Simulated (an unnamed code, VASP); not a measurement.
# WC (Qusongite) in two plane-wave programs, part 2 of 2

Aim: how closely do two programs agree when they are given the same cell, functional and k mesh? The cell is taken from a series of runs on this material, whose earlier steps may have relaxed, scaled, displaced or heated it; both programs get it as it stands.

VASP 6.6.1 and the unnamed code.

So far: Set-up; the unnamed code: zone-centre phonons, PBEsol.

## 3. VASP: zone-centre phonons, PBEsol

Level of this step: PBEsol; plane waves and PAW (W, C) (VASP).

The same cell, functional, mesh and smearing now go to VASP, with its own data sets.

Lines of VASP's logs that name or quote its potential files are left out.

Contents of INCAR:

```
SYSTEM = WC
PREC = Accurate
ENCUT = 600
EDIFF = 1E-08
NELM = 120
ISMEAR = 1
SIGMA = 0.15
LREAL = .FALSE.
ALGO = Normal
GGA = PS
NBANDS = 11
LASPH = .TRUE.
LORBIT = 11
LWAVE = .FALSE.
LCHARG = .FALSE.
ISIF = 2
IBRION = 8
GGA_COMPAT = .FALSE.
KPAR = 2
```

Contents of POSCAR:

```
WC
1.0
    2.9297431567      0.0000000000      0.0000000000
   -1.4648715783      2.5372320002      0.0000000000
    0.0000000000      0.0000000000      2.8503066827
W C
1 1
Direct
    0.0000000000      0.0000000000      0.0000000000
    0.6666666667      0.3333333333      0.5000000000
```

Contents of KPOINTS:

```
Automatic mesh
0
Gamma
15 15 16
0 0 0
```

PAW data sets: W and C (PBE family, release 64).

On the command line:

```bash
$ mpirun -np 2 vasp_std
```

Numbers of over 12 decimals in the logs are rounded to 6 here.

The program printed:

```text
[banner, memory and clock lines left out]
running    2 mpi-ranks, on    1 nodes
 distrk:  each k-point on    1 cores,    2 groups
 distr:  one band on    1 cores,    1 groups

 POSCAR found type information on POSCAR W C
 POSCAR found :  2 types and       2 ions
|                                                                             |
|               ----> ADVICE to this user running VASP <----                  |
|                                                                             |
|     You enforced a specific xc type in the INCAR file but a different       |
|     [... a line on the potential file left out ...]
|     I HOPE YOU KNOW WHAT YOU ARE DOING!                                     |
|                                                                             |

 LDA part: xc-table for (Slater+PW92), standard interpolation
 POSCAR, INCAR and KPOINTS ok, starting setup
 FFT: planning ... GRIDC
 FFT: planning ... GRID_SOFT
 FFT: planning ... GRID
 WAVECAR not read
 entering main loop
       N       E                     dE             d eps       ncg     rms          rms(c)
DAV:   1     0.270915866389E+02    0.27092E+02   -0.54092E+03  5346   0.924E+02
DAV:   2    -0.246919024061E+02   -0.51783E+02   -0.49000E+02  6154   0.210E+02
DAV:   3    -0.269320789839E+02   -0.22402E+01   -0.22142E+01  6635   0.368E+01
DAV:   4    -0.269479622373E+02   -0.15883E-01   -0.15879E-01  5881   0.361E+00
DAV:   5    -0.269480314121E+02   -0.69175E-04   -0.69174E-04  6510   0.236E-01    0.331E+01
DAV:   6    -0.240909315136E+02    0.28571E+01   -0.13022E+01  6463   0.219E+01    0.108E+01
DAV:   7    -0.240061441733E+02    0.84787E-01   -0.65619E-01  5484   0.631E+00    0.806E+00
DAV:   8    -0.239639745620E+02    0.42170E-01   -0.12280E-01  5898   0.262E+00    0.205E+00
DAV:   9    -0.239581618934E+02    0.58127E-02   -0.14702E-02  5778   0.780E-01    0.127E-01
DAV:  10    -0.239580618202E+02    0.10007E-03   -0.85311E-04  6155   0.263E-01    0.187E-01
DAV:  11    -0.239580487140E+02    0.13106E-04   -0.60539E-05  6295   0.547E-02    0.155E-02
DAV:  12    -0.239580467363E+02    0.19777E-05   -0.25542E-06  5991   0.109E-02    0.154E-02
DAV:  13    -0.239580467630E+02   -0.26733E-07   -0.51010E-07  6898   0.615E-03    0.772E-04
DAV:  14    -0.239580467412E+02    0.21804E-07   -0.16181E-08  3572   0.106E-03    0.176E-03
DAV:  15    -0.239580467606E+02   -0.19367E-07   -0.31892E-09  2790   0.607E-04    0.358E-04
DAV:  16    -0.239580467614E+02   -0.75067E-09   -0.30950E-10  2769   0.166E-04
   1 F= -.23958047E+02 E0= -.23958005E+02  d E =-.124772E-03
 Linear response reoptimize wavefunctions to high precision
DAV:   1    -0.239580467619E+02   -0.57491E-09   -0.22401E-11  3117   0.428E-05
DAV:   2    -0.239580467619E+02    0.76170E-11   -0.18758E-12  2745   0.155E-05
 Linear response DOF=           4
 Linear response progress:
  Degree of freedom:   1/  4
       N       E                     dE             d eps       ncg     rms          rms(c)
RMM:   1    -0.109274072024E+00   -0.10927E+00   -0.88676E-02 44432   0.190E+00
RMM:   2    -0.106373320748E+00    0.29008E-02   -0.18851E-03 34163   0.346E-01    0.204E-01
RMM:   3    -0.105416079714E+00    0.95724E-03   -0.33718E-04 35590   0.113E-01    0.119E-01
RMM:   4    -0.104969210976E+00    0.44687E-03   -0.53567E-04 35650   0.141E-01    0.186E-02
RMM:   5    -0.104987051491E+00   -0.17841E-04    0.19823E-06 36952   0.166E-02    0.374E-03
RMM:   6    -0.104989040162E+00   -0.19887E-05   -0.19609E-07 36799   0.228E-03    0.134E-03
RMM:   7    -0.104989013152E+00    0.27011E-07    0.30429E-08 36528   0.997E-04    0.113E-04
RMM:   8    -0.104988123857E+00    0.88929E-06   -0.54994E-07 37785   0.201E-04    0.220E-05
RMM:   9    -0.104988127870E+00   -0.40134E-08    0.13500E-09 38717   0.327E-05    0.535E-06
 first order change of Fermi-energy  -0.92776E-04
 force on displaced ion       1 direction 1 : -14.781   0.003   0.000
 Linear response progress:
  Degree of freedom:   2/  4
       N       E                     dE             d eps       ncg     rms          rms(c)
RMM:   1    -0.114113470686E+00   -0.11411E+00   -0.95578E-02 17082   0.195E+00
RMM:   2    -0.110372043258E+00    0.37414E-02   -0.22850E-03 12562   0.398E-01    0.170E-01
RMM:   3    -0.109723747605E+00    0.64830E-03   -0.22054E-04 13143   0.103E-01    0.947E-02
RMM:   4    -0.109598379138E+00    0.12537E-03   -0.37370E-04 12955   0.128E-01    0.139E-02
RMM:   5    -0.109614498992E+00   -0.16120E-04   -0.29090E-06 13648   0.136E-02    0.442E-03
RMM:   6    -0.109627000883E+00   -0.12502E-04   -0.46921E-08 13617   0.209E-03    0.108E-03
RMM:   7    -0.109627886712E+00   -0.88583E-06   -0.46006E-09 13339   0.690E-04    0.269E-04
RMM:   8    -0.109627641988E+00    0.24472E-06   -0.71292E-10 13915   0.189E-04    0.767E-05
RMM:   9    -0.109627145680E+00    0.49631E-06    0.56412E-09 13996   0.598E-05    0.539E-06
RMM:  10    -0.109627123583E+00    0.22097E-07    0.72008E-09 14231   0.110E-05    0.191E-06
RMM:  11    -0.109627122779E+00    0.80362E-09   -0.21800E-09 11551   0.325E-06    0.332E-07
 first order change of Fermi-energy  -0.29294E-03
 force on displaced ion       1 direction 3 :   0.000  -0.000 -12.922
 Linear response progress:
  Degree of freedom:   3/  4
       N       E                     dE             d eps       ncg     rms          rms(c)
RMM:   1    -0.117266107040E+00   -0.11727E+00    0.42766E-02 52100   0.204E+00
RMM:   2    -0.114931423982E+00    0.23347E-02   -0.21825E-03 34809   0.434E-01    0.199E-01
RMM:   3    -0.115222605732E+00   -0.29118E-03   -0.39765E-04 33076   0.134E-01    0.107E-01
RMM:   4    -0.115931695908E+00   -0.70909E-03   -0.29091E-04 33091   0.109E-01    0.248E-02
RMM:   5    -0.115889057548E+00    0.42638E-04   -0.41037E-06 36259   0.185E-02    0.132E-03
RMM:   6    -0.115902632449E+00   -0.13575E-04   -0.28174E-07 36314   0.237E-03    0.451E-04
RMM:   7    -0.115899354393E+00    0.32781E-05   -0.18903E-08 36921   0.417E-04    0.839E-05
RMM:   8    -0.115899572165E+00   -0.21777E-06   -0.78444E-08 36840   0.759E-05    0.279E-05
RMM:   9    -0.115899452952E+00    0.11921E-06   -0.28956E-08 38605   0.191E-05    0.361E-06
RMM:  10    -0.115899437689E+00    0.15264E-07   -0.76337E-09 35185   0.508E-06    0.704E-07
RMM:  11    -0.115899435440E+00    0.22484E-08   -0.79653E-10 25064   0.330E-06    0.216E-07
 first order change of Fermi-energy   0.17327E-04
 force on displaced ion       2 direction 1 : -14.779   0.002   0.000
 Linear response progress:
  Degree of freedom:   4/  4
       N       E                     dE             d eps       ncg     rms          rms(c)
RMM:   1    -0.120614765269E+00   -0.12061E+00    0.58742E-02 19132   0.213E+00
RMM:   2    -0.119338548422E+00    0.12762E-02   -0.23460E-03 12909   0.457E-01    0.180E-01
RMM:   3    -0.119509648351E+00   -0.17110E-03   -0.72278E-04 12260   0.174E-01    0.882E-02
RMM:   4    -0.120355635701E+00   -0.84599E-03   -0.52093E-04 12546   0.134E-01    0.212E-02
RMM:   5    -0.120334070618E+00    0.21565E-04   -0.94932E-06 13242   0.218E-02    0.274E-03
RMM:   6    -0.120368093613E+00   -0.34023E-04   -0.81551E-07 12877   0.536E-03    0.463E-04
RMM:   7    -0.120367797314E+00    0.29630E-06   -0.34540E-08 13596   0.866E-04    0.206E-04
RMM:   8    -0.120366457082E+00    0.13402E-05   -0.10272E-08 13586   0.125E-04    0.364E-05
RMM:   9    -0.120366387109E+00    0.69973E-07   -0.36111E-09 13821   0.381E-05    0.120E-05
RMM:  10    -0.120366324672E+00    0.62437E-07   -0.54924E-09 13985   0.166E-05    0.918E-07
RMM:  11    -0.120366328276E+00   -0.36037E-08   -0.28903E-09 12188   0.394E-06    0.349E-07
 first order change of Fermi-energy   0.10085E-03
 force on displaced ion       2 direction 3 :   0.000  -0.000 -12.919
 Linear response finished
```

Parts of OUTCAR (step 3):

```text
ion  position               nearest neighbor table
   1  0.000  0.000  0.000-   2 2.21   2 2.21   2 2.21   2 2.21   2 2.21   2 2.21
   2  0.667  0.333  0.500-   1 2.21   1 2.21   1 2.21   1 2.21   1 2.21   1 2.21

  LATTYP: Found a hexagonal cell.
 ALAT       =     2.9297431567
 C/A-ratio  =     0.9728861986

 Subroutine GETGRP returns: Found 12 space group operations
 (whereof 12 operations were pure point group operations)

The static configuration has the point symmetry D_3h.

 Found    243 irreducible k-points:

   k-points           NKPTS =    243   k-points in BZ     NKDIM =    243   number of bands    NBANDS=     11

   dimension x,y,z NGX =    24 NGY =   24 NGZ =   24
   dimension x,y,z NGXF=    48 NGYF=   48 NGZF=   48

   ENCUT  =  600.0 eV  44.10 Ry    6.64 a.u.   5.85  5.85  5.69*2*pi/ulx,y,z

   NELECT =      10.0000    total number of electrons

 k-points in reciprocal lattice and weights: Automatic mesh
   0.00000000  0.00000000  0.00000000       0.000
   0.06666667  0.00000000  0.00000000       0.002
   0.13333333  0.00000000  0.00000000       0.002
   0.20000000  0.00000000  0.00000000       0.002
   0.26666667  0.00000000  0.00000000       0.002
   0.33333333  0.00000000  0.00000000       0.002
   0.40000000  0.00000000  0.00000000       0.002
   0.46666667  0.00000000  0.00000000       0.002
   0.06666667  0.06666667  0.00000000       0.002
[...]
0.33333333  0.26666667  0.50000000       0.003
   0.33333333  0.33333333  0.50000000       0.001

 average (electrostatic) potential at core
       1 -37.3849       2 -46.5713

  Total       -1.6128485     -1.6128485     -1.5633432     -0.0000000      0.0000000     -0.0000000
  in kB     -121.9615199   -121.9615199   -118.2179962     -0.0000000      0.0000000     -0.0000000
  external PRESSURE =    -120.7136787 kB  Pullay stress =       0.0000000 kB

  energy-cutoff  :      600.00
  volume of cell :       21.19
      direct lattice vectors                 reciprocal lattice vectors
     2.929743157  0.000000000  0.000000000     0.341326849  0.197065148  0.000000000
    -1.464871578  2.537232000  0.000000000     0.000000000  0.394130296  0.000000000
     0.000000000  0.000000000  2.850306683     0.000000000  0.000000000  0.350839440

 POSITION                                       TOTAL-FORCE (eV/Angst)
 -----------------------------------------------------------------------------------
      0.00000      0.00000      0.00000         0.000000     -0.000000      0.000000
      1.46487      0.84574      1.42515        -0.000000      0.000000      0.000000
 -----------------------------------------------------------------------------------
    total drift:                               -0.000000      0.000000      0.000000

 Eigenvectors and eigenvalues of the dynamical matrix
 ----------------------------------------------------

   1 f  =   17.899100 THz   112.463360 2PiTHz  597.049698 cm-1    74.024695 meV
             X         Y         Z           dx          dy          dz
      0.000000  0.000000  0.000000    -0.234697   -0.079041    0.000000
      1.464872  0.845744  1.425153     0.918177    0.309225    0.000000

   2 f  =   17.899100 THz   112.463360 2PiTHz  597.049698 cm-1    74.024695 meV
             X         Y         Z           dx          dy          dz
      0.000000  0.000000  0.000000    -0.079041    0.234697   -0.000000
      1.464872  0.845744  1.425153     0.309225   -0.918177   -0.000000

   3 f  =   16.734823 THz   105.147994 2PiTHz  558.213610 cm-1    69.209636 meV
             X         Y         Z           dx          dy          dz
      0.000000  0.000000  0.000000    -0.000000    0.000000   -0.247663
      1.464872  0.845744  1.425153     0.000000   -0.000000    0.968846

   4 f/i=    0.000220 THz     0.001384 2PiTHz    0.007348 cm-1     0.000911 meV
             X         Y         Z           dx          dy          dz
      0.000000  0.000000  0.000000    -0.946172   -0.208397   -0.000000
      1.464872  0.845744  1.425153    -0.241852   -0.053269   -0.000000

   5 f/i=    0.000220 THz     0.001384 2PiTHz    0.007348 cm-1     0.000911 meV
             X         Y         Z           dx          dy          dz
      0.000000  0.000000  0.000000    -0.208397    0.946172    0.000000
      1.464872  0.845744  1.425153    -0.053269    0.241852    0.000000

   6 f/i=    0.000447 THz     0.002809 2PiTHz    0.014914 cm-1     0.001849 meV
             X         Y         Z           dx          dy          dz
      0.000000  0.000000  0.000000    -0.000000    0.000000   -0.968846
      1.464872  0.845744  1.425153    -0.000000    0.000000   -0.247663

 ELASTIC MODULI CONTR FROM IONIC RELAXATION (kBar)
 Direction    XX          YY          ZZ          XY          YZ          ZX
 --------------------------------------------------------------------------------
 XX         -89.1393     89.1393      0.0000     -0.0000     -0.0000     -0.0000
 YY          89.1393    -89.1393     -0.0000     -0.0000      0.0000      0.0000
 ZZ           0.0000     -0.0000     -0.0000     -0.0000     -0.0000     -0.0000
 XY          -0.0000     -0.0000     -0.0000    -89.1393      0.0000      0.0000
 YZ          -0.0000      0.0000     -0.0000      0.0000     -0.0000     -0.0000
 ZX          -0.0000      0.0000     -0.0000      0.0000     -0.0000     -0.0000
 --------------------------------------------------------------------------------
```

## 4. Differences

Known differences besides the potentials themselves: VASP's run holds the zone centre alone; the data sets hold 18 valence electrons in the unnamed code (on its default PAW (the set named soft_2) files) and 10 in VASP; the cutoff is 420 eV in the unnamed code and 600 eV in VASP; the unnamed code makes its cores anew for this functional, VASP keeps those of its PBE data sets. Total energies have different zeros and are not compared.

The two programs side by side:

```tsv
quantity	unnamed code	VASP	difference
optical mode 1 (cm⁻¹)	551.7	558.2	-1.17 %
optical mode 2 to 3 (cm⁻¹)	591.9	597.0	-0.86 %
```

Modes are paired by rising frequency, not by their patterns, so a pair may set unlike modes beside each other; they are those without the splitting of longitudinal modes.

## 5. Results

| Quantity | Value |
| --- | --- |
| r.m.s. difference of the optical zone-centre modes, each program's sorted by frequency (zone-centre phonons, PBEsol) | 5.6 cm⁻¹ |
| difference in optical mode 1 (zone-centre phonons, PBEsol) | -1.2 % |

**Reading.** The r.m.s. difference of the optical zone-centre modes, each program's sorted by frequency is 5.6 cm⁻¹ (zone-centre phonons, PBEsol). The data sets hold unlike numbers of valence electrons (18 in the unnamed code and 10 in VASP), so part of the differences may come from the potentials. Among the rows given in per cent, the largest difference of the zone-centre phonons, PBEsol pair is in optical mode 1, -1.2 %. Such differences can come from data sets, numerical settings and the points named under the comparisons, not from the functional's error against experiment.

[Lines on the potential files, build, host, timing and source positions are cut from VASP's logs without a mark.]

[Logs are printed without paths, hosts, clocks, repeated set-up lines and the standing remarks that a program may print on its own settings, such as how far it seeks lower states.]

[Hosts, paths, dates, database ids (printed as entryN), source tags and the programs' standing remarks are cut or masked in the printed files.]

[VASP runs that did not converge can be left out without a line of their own.]
